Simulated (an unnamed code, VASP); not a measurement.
# Cross-check of ZrSe2 between VASP and the unnamed code

One calculation is typed for both programs; each brings its own data sets. How far apart do they land? The cell is taken from a series of runs on this material, whose earlier steps may have relaxed, scaled, displaced or heated it; both programs get it as it stands.

Method: plane waves, with VASP 6.6.1 beside it; PBEsol, in the unnamed code.

**1. Starting point**

It takes space group P-3m1 (No. 164, trigonal). The conventional cell has a = 3.729 Å, b = 3.729 Å, c = 6.136 Å, α = 90.00°, β = 90.00°, γ = 120.00°. Nearest to Zr lie 6 Se at 2.68 Å. Nearest to Se lie 3 Zr at 2.68 Å. Farther neighbours and most contacts between anions are not listed.

Coordinates:

```cif
data_structure
_symmetry_space_group_name_H-M 'P-3m1'
_symmetry_Int_Tables_number 164
_cell_length_a 3.7291
_cell_length_b 3.7291
_cell_length_c 6.1357
_cell_angle_alpha 90.000
_cell_angle_beta 90.000
_cell_angle_gamma 120.000
_cell_volume 73.89
loop_
_atom_site_label
_atom_site_type_symbol
_atom_site_symmetry_multiplicity
_atom_site_Wyckoff_symbol
_atom_site_fract_x
_atom_site_fract_y
_atom_site_fract_z
_atom_site_occupancy
Zr1 Zr 1 a 0.00000 0.00000 0.00000 1
Se1 Se 2 d 0.66667 0.33333 0.74124 1
```

**2. VASP: relaxation of cell and atoms, PBEsol**

The relaxed volume is the usual yardstick between codes: in a stiff, nearly cubic crystal its relative difference is about their pressure difference at one cell divided by the bulk modulus.

Lines of VASP's logs that name or quote its potential files are left out.

The input, INCAR:

```
SYSTEM = ZrSe2
PREC = Accurate
ENCUT = 500
EDIFF = 1E-07
NELM = 120
ISMEAR = 0
SIGMA = 0.01
LREAL = .FALSE.
ALGO = Normal
GGA = PS
NBANDS = 18
LASPH = .TRUE.
LORBIT = 11
LWAVE = .FALSE.
LCHARG = .FALSE.
ISIF = 3
IBRION = 2
NSW = 80
EDIFFG = -0.005
GGA_COMPAT = .FALSE.
NELMIN = 4
```

The input, POSCAR:

```
ZrSe2
1.0
    3.7291020000      0.0000000000      0.0000000000
   -1.8645510000      3.2294970000      0.0000000000
    0.0000000000      0.0000000000      6.1356750000
Zr Se
1 2
Direct
    0.0000000000      0.0000000000      0.0000000000
    0.6666666667      0.3333333333      0.7412353164
    0.3333333333      0.6666666667      0.2587648466
```

The input, KPOINTS:

```
Automatic mesh
0
Gamma
12 12 6
0 0 0
```

Potentials, in the order of the species: Zr_sv and Se (PBE family, release 64).

Launch:

```console
$ mpirun -np 1 vasp_std
```

Numbers of over 12 decimals in the logs are rounded to 6 here.

What it wrote:

```text
[banner, memory and clock lines left out]
running    1 mpi-ranks, on    1 nodes
 distrk:  each k-point on    1 cores,    1 groups
 distr:  one band on    1 cores,    1 groups

 POSCAR found type information on POSCAR ZrSe
 POSCAR found :  2 types and       3 ions
|                                                                             |
|               ----> ADVICE to this user running VASP <----                  |
|                                                                             |
|     You enforced a specific xc type in the INCAR file but a different       |
|     [... a line on the potential file left out ...]
|     I HOPE YOU KNOW WHAT YOU ARE DOING!                                     |
|                                                                             |

 LDA part: xc-table for (Slater+PW92), standard interpolation
 POSCAR, INCAR and KPOINTS ok, starting setup
 FFT: planning ... GRIDC
 FFT: planning ... GRID_SOFT
 FFT: planning ... GRID
 WAVECAR not read
 entering main loop
       N       E                     dE             d eps       ncg     rms          rms(c)
DAV:   1     0.163132125463E+03    0.16313E+03   -0.11472E+04  3600   0.118E+03
DAV:   2    -0.127146500207E+02   -0.17585E+03   -0.17238E+03  4672   0.278E+02
DAV:   3    -0.220630334789E+02   -0.93484E+01   -0.93032E+01  5690   0.581E+01
DAV:   4    -0.223320393094E+02   -0.26901E+00   -0.26870E+00  5138   0.828E+00
DAV:   5    -0.223365646462E+02   -0.45253E-02   -0.45242E-02  5282   0.920E-01    0.141E+01
DAV:   6    -0.209055911918E+02    0.14310E+01   -0.51273E+00  4118   0.124E+01    0.577E+00
DAV:   7    -0.208236923438E+02    0.81899E-01   -0.44918E-01  4304   0.371E+00    0.274E+00
DAV:   8    -0.208157023772E+02    0.79900E-02   -0.92063E-02  4766   0.178E+00    0.483E-01
DAV:   9    -0.208155103152E+02    0.19206E-03   -0.10567E-02  4134   0.753E-01    0.234E-01
DAV:  10    -0.208156443301E+02   -0.13401E-03   -0.91501E-04  5380   0.231E-01    0.106E-01
DAV:  11    -0.208156141204E+02    0.30210E-04   -0.38748E-05  4432   0.436E-02    0.237E-02
DAV:  12    -0.208156175469E+02   -0.34265E-05   -0.14509E-05  4450   0.246E-02    0.722E-03
DAV:  13    -0.208156176531E+02   -0.10619E-06   -0.65870E-07  4774   0.524E-03    0.305E-03
DAV:  14    -0.208156177209E+02   -0.67769E-07   -0.39476E-07  4074   0.375E-03
   1 F= -.20815618E+02 E0= -.20815618E+02  d E =-.208156E+02
 curvature:   0.00 expect dE= 0.000E+00 dE for cont linesearch  0.000E+00
 trial: gam= 0.00000 g(F)=  0.657E-04 g(S)=  0.312E-03 ort = 0.000E+00 (trialstep = 0.100E+01)
 search vector abs. value=  0.377E-03
 bond charge predicted
       N       E                     dE             d eps       ncg     rms          rms(c)
DAV:   1    -0.208174902314E+02   -0.18726E-02   -0.62032E-02  4072   0.205E+00    0.434E-01
DAV:   2    -0.208159226790E+02    0.15676E-02   -0.47129E-03  3994   0.598E-01    0.140E-01
DAV:   3    -0.208155353326E+02    0.38735E-03   -0.15234E-03  5052   0.227E-01    0.389E-02
DAV:   4    -0.208155524215E+02   -0.17089E-04   -0.11896E-04  6092   0.599E-02    0.354E-02
DAV:   5    -0.208155685047E+02   -0.16083E-04   -0.17483E-05  6442   0.224E-02    0.153E-02
DAV:   6    -0.208155731078E+02   -0.46031E-05   -0.21407E-05  6094   0.239E-02    0.276E-03
DAV:   7    -0.208155730818E+02    0.26058E-07   -0.74565E-07  4228   0.616E-03
   2 F= -.20815573E+02 E0= -.20815573E+02  d E =0.446391E-04
 trial-energy change:    0.000045  1 .order    0.000041   -0.000377    0.000458
 step:   0.4442(harm=  0.4515)  dis= 0.00056  next Energy=   -20.815701 (dE=-0.834E-04)
 bond charge predicted
       N       E                     dE             d eps       ncg     rms          rms(c)
DAV:   1    -0.208162925314E+02   -0.71942E-03   -0.19207E-02  4070   0.114E+00    0.242E-01
DAV:   2    -0.208158007929E+02    0.49174E-03   -0.14322E-03  3980   0.330E-01    0.779E-02
DAV:   3    -0.208156807343E+02    0.12006E-03   -0.48037E-04  5044   0.128E-01    0.223E-02
DAV:   4    -0.208156888220E+02   -0.80878E-05   -0.35515E-05  6108   0.325E-02    0.197E-02
DAV:   5    -0.208156967054E+02   -0.78833E-05   -0.57696E-06  6458   0.127E-02    0.819E-03
DAV:   6    -0.208157005916E+02   -0.38863E-05   -0.63302E-06  6142   0.130E-02    0.157E-03
DAV:   7    -0.208157006873E+02   -0.95716E-07   -0.19351E-07  3678   0.322E-03
   3 F= -.20815701E+02 E0= -.20815701E+02  d E =-.829664E-04
 curvature:  -0.23 expect dE=-0.344E-07 dE for cont linesearch -0.418E-08
 trial: gam=-0.00660 g(F)=  0.898E-07 g(S)=  0.628E-07 ort = 0.264E-05 (trialstep = 0.889E+00)
 search vector abs. value=  0.134E-06
 reached required accuracy - stopping structural energy minimisation
```

OUTCAR, selected parts (step 2):

```text
ion  position               nearest neighbor table
   1  0.000  0.000  0.000-   2 2.68   2 2.68   2 2.68   3 2.68   3 2.68   3 2.68
   2  0.667  0.333  0.741-   1 2.68   1 2.68   1 2.68
   3  0.333  0.667  0.259-   1 2.68   1 2.68   1 2.68

  LATTYP: Found a hexagonal cell.
 ALAT       =     3.7291020000
 C/A-ratio  =     1.6453492020

 Subroutine GETGRP returns: Found 12 space group operations
 (whereof 12 operations were pure point group operations)

The static configuration has the point symmetry D_3d.

 Found    100 irreducible k-points:

   k-points           NKPTS =    100   k-points in BZ     NKDIM =    100   number of bands    NBANDS=     18

   dimension x,y,z NGX =    28 NGY =   28 NGZ =   48
   dimension x,y,z NGXF=    56 NGYF=   56 NGZF=   96

   ENCUT  =  500.0 eV  36.75 Ry    6.06 a.u.   6.80  6.80 11.19*2*pi/ulx,y,z

   NELECT =      24.0000    total number of electrons

 k-points in reciprocal lattice and weights: Automatic mesh
   0.00000000  0.00000000  0.00000000       0.001
   0.08333333  0.00000000  0.00000000       0.007
   0.16666667  0.00000000  0.00000000       0.007
   0.25000000  0.00000000  0.00000000       0.007
   0.33333333  0.00000000  0.00000000       0.007
   0.41666667  0.00000000  0.00000000       0.007
   0.50000000  0.00000000  0.00000000       0.003
   0.08333333  0.08333333  0.00000000       0.007
   0.16666667  0.08333333  0.00000000       0.014
[...]
0.33333333  0.25000000  0.50000000       0.014
   0.33333333  0.33333333  0.50000000       0.002

 average (electrostatic) potential at core
       1 -79.4460       2 -52.9464       3 -52.9464

 E-fermi :   4.6847

 k-point     1 :       0.0000    0.0000    0.0000
  band No.  band energies     occupation
    ...
      8       1.9648      2.00000
      9       1.9648      2.00000
     10       4.6134      2.00000
     11       4.6397      2.00000
     12       4.6397      2.00000
     13       5.6530      0.00000
     14       5.6530      0.00000
     15       5.9491      0.00000
     16       8.8296      0.00000
     17       8.8296      0.00000
    ...

 k-point     2 :       0.0833    0.0000    0.0000
  band No.  band energies     occupation
    ...
      8       1.8427      2.00000
      9       2.0018      2.00000
     10       3.9846      2.00000
     11       4.3417      2.00000
     12       4.5959      2.00000
     13       5.7049      0.00000
     14       5.9524      0.00000
     15       6.1019      0.00000
     16       8.5446      0.00000
     17       8.8197      0.00000
    ...

 k-point     3 :       0.1667    0.0000    0.0000
  band No.  band energies     occupation
    ...
      8       1.5871      2.00000
      9       2.0918      2.00000
     10       2.8462      2.00000
     11       3.8752      2.00000
     12       4.3699      2.00000
     13       5.5468      0.00000
     14       6.4034      0.00000
     15       6.4274      0.00000
     16       8.5346      0.00000
     17       8.8745      0.00000
    ...

  Total       -0.0008077     -0.0008077      0.0016134     -0.0000000      0.0000000      0.0000000
  in kB       -0.0174834     -0.0174834      0.0349231     -0.0000000      0.0000000      0.0000000
  external PRESSURE =      -0.0000146 kB  Pullay stress =       0.0000000 kB

  energy-cutoff  :      500.00
  volume of cell :       74.02
      direct lattice vectors                 reciprocal lattice vectors
     3.731165437  0.000000000  0.000000000     0.268012774  0.154737250 -0.000000000
    -1.865582719  3.231283989 -0.000000000    -0.000000000  0.309474501 -0.000000000
     0.000000000  0.000000000  6.139440582    -0.000000000  0.000000000  0.162881290

 POSITION                                       TOTAL-FORCE (eV/Angst)
 -----------------------------------------------------------------------------------
     -1.86558      3.23128      6.13944        -0.000000      0.000000      0.000000
      1.86558      1.07709      4.55021        -0.000000     -0.000000     -0.000965
     -0.00000      2.15419      1.58923         0.000000      0.000000      0.000965
 -----------------------------------------------------------------------------------
    total drift:                                0.000000      0.000000     -0.000337

  FREE ENERGIE OF THE ION-ELECTRON SYSTEM (eV)
  ---------------------------------------------------
  free  energy   TOTEN  =       -20.8157006873 eV

  energy  without entropy=      -20.8157006873  energy(sigma->0) =      -20.81570069

 reached required accuracy - stopping structural energy minimisation

 total charge
# of ion       s       p       d       tot
------------------------------------------
    1        2.173   6.008   1.496   9.677
    2        1.465   2.387   0.031   3.883
    3        1.465   2.387   0.031   3.883
--------------------------------------------------
tot          5.103  10.783   1.558  17.443

[... 3 further parts left out ...]
```

(Part 1 of 2 ends here.)

[Lines on the potential files, build, host, timing and source positions are cut from VASP's logs without a mark.]

[Logs are printed without paths, hosts, clocks, repeated set-up lines and the standing remarks that a program may print on its own settings, such as how far it seeks lower states.]

[Hosts, paths, dates, database ids (printed as entryN), source tags and the programs' standing remarks are cut or masked in the printed files.]

[VASP runs that did not converge can be left out without a line of their own.]
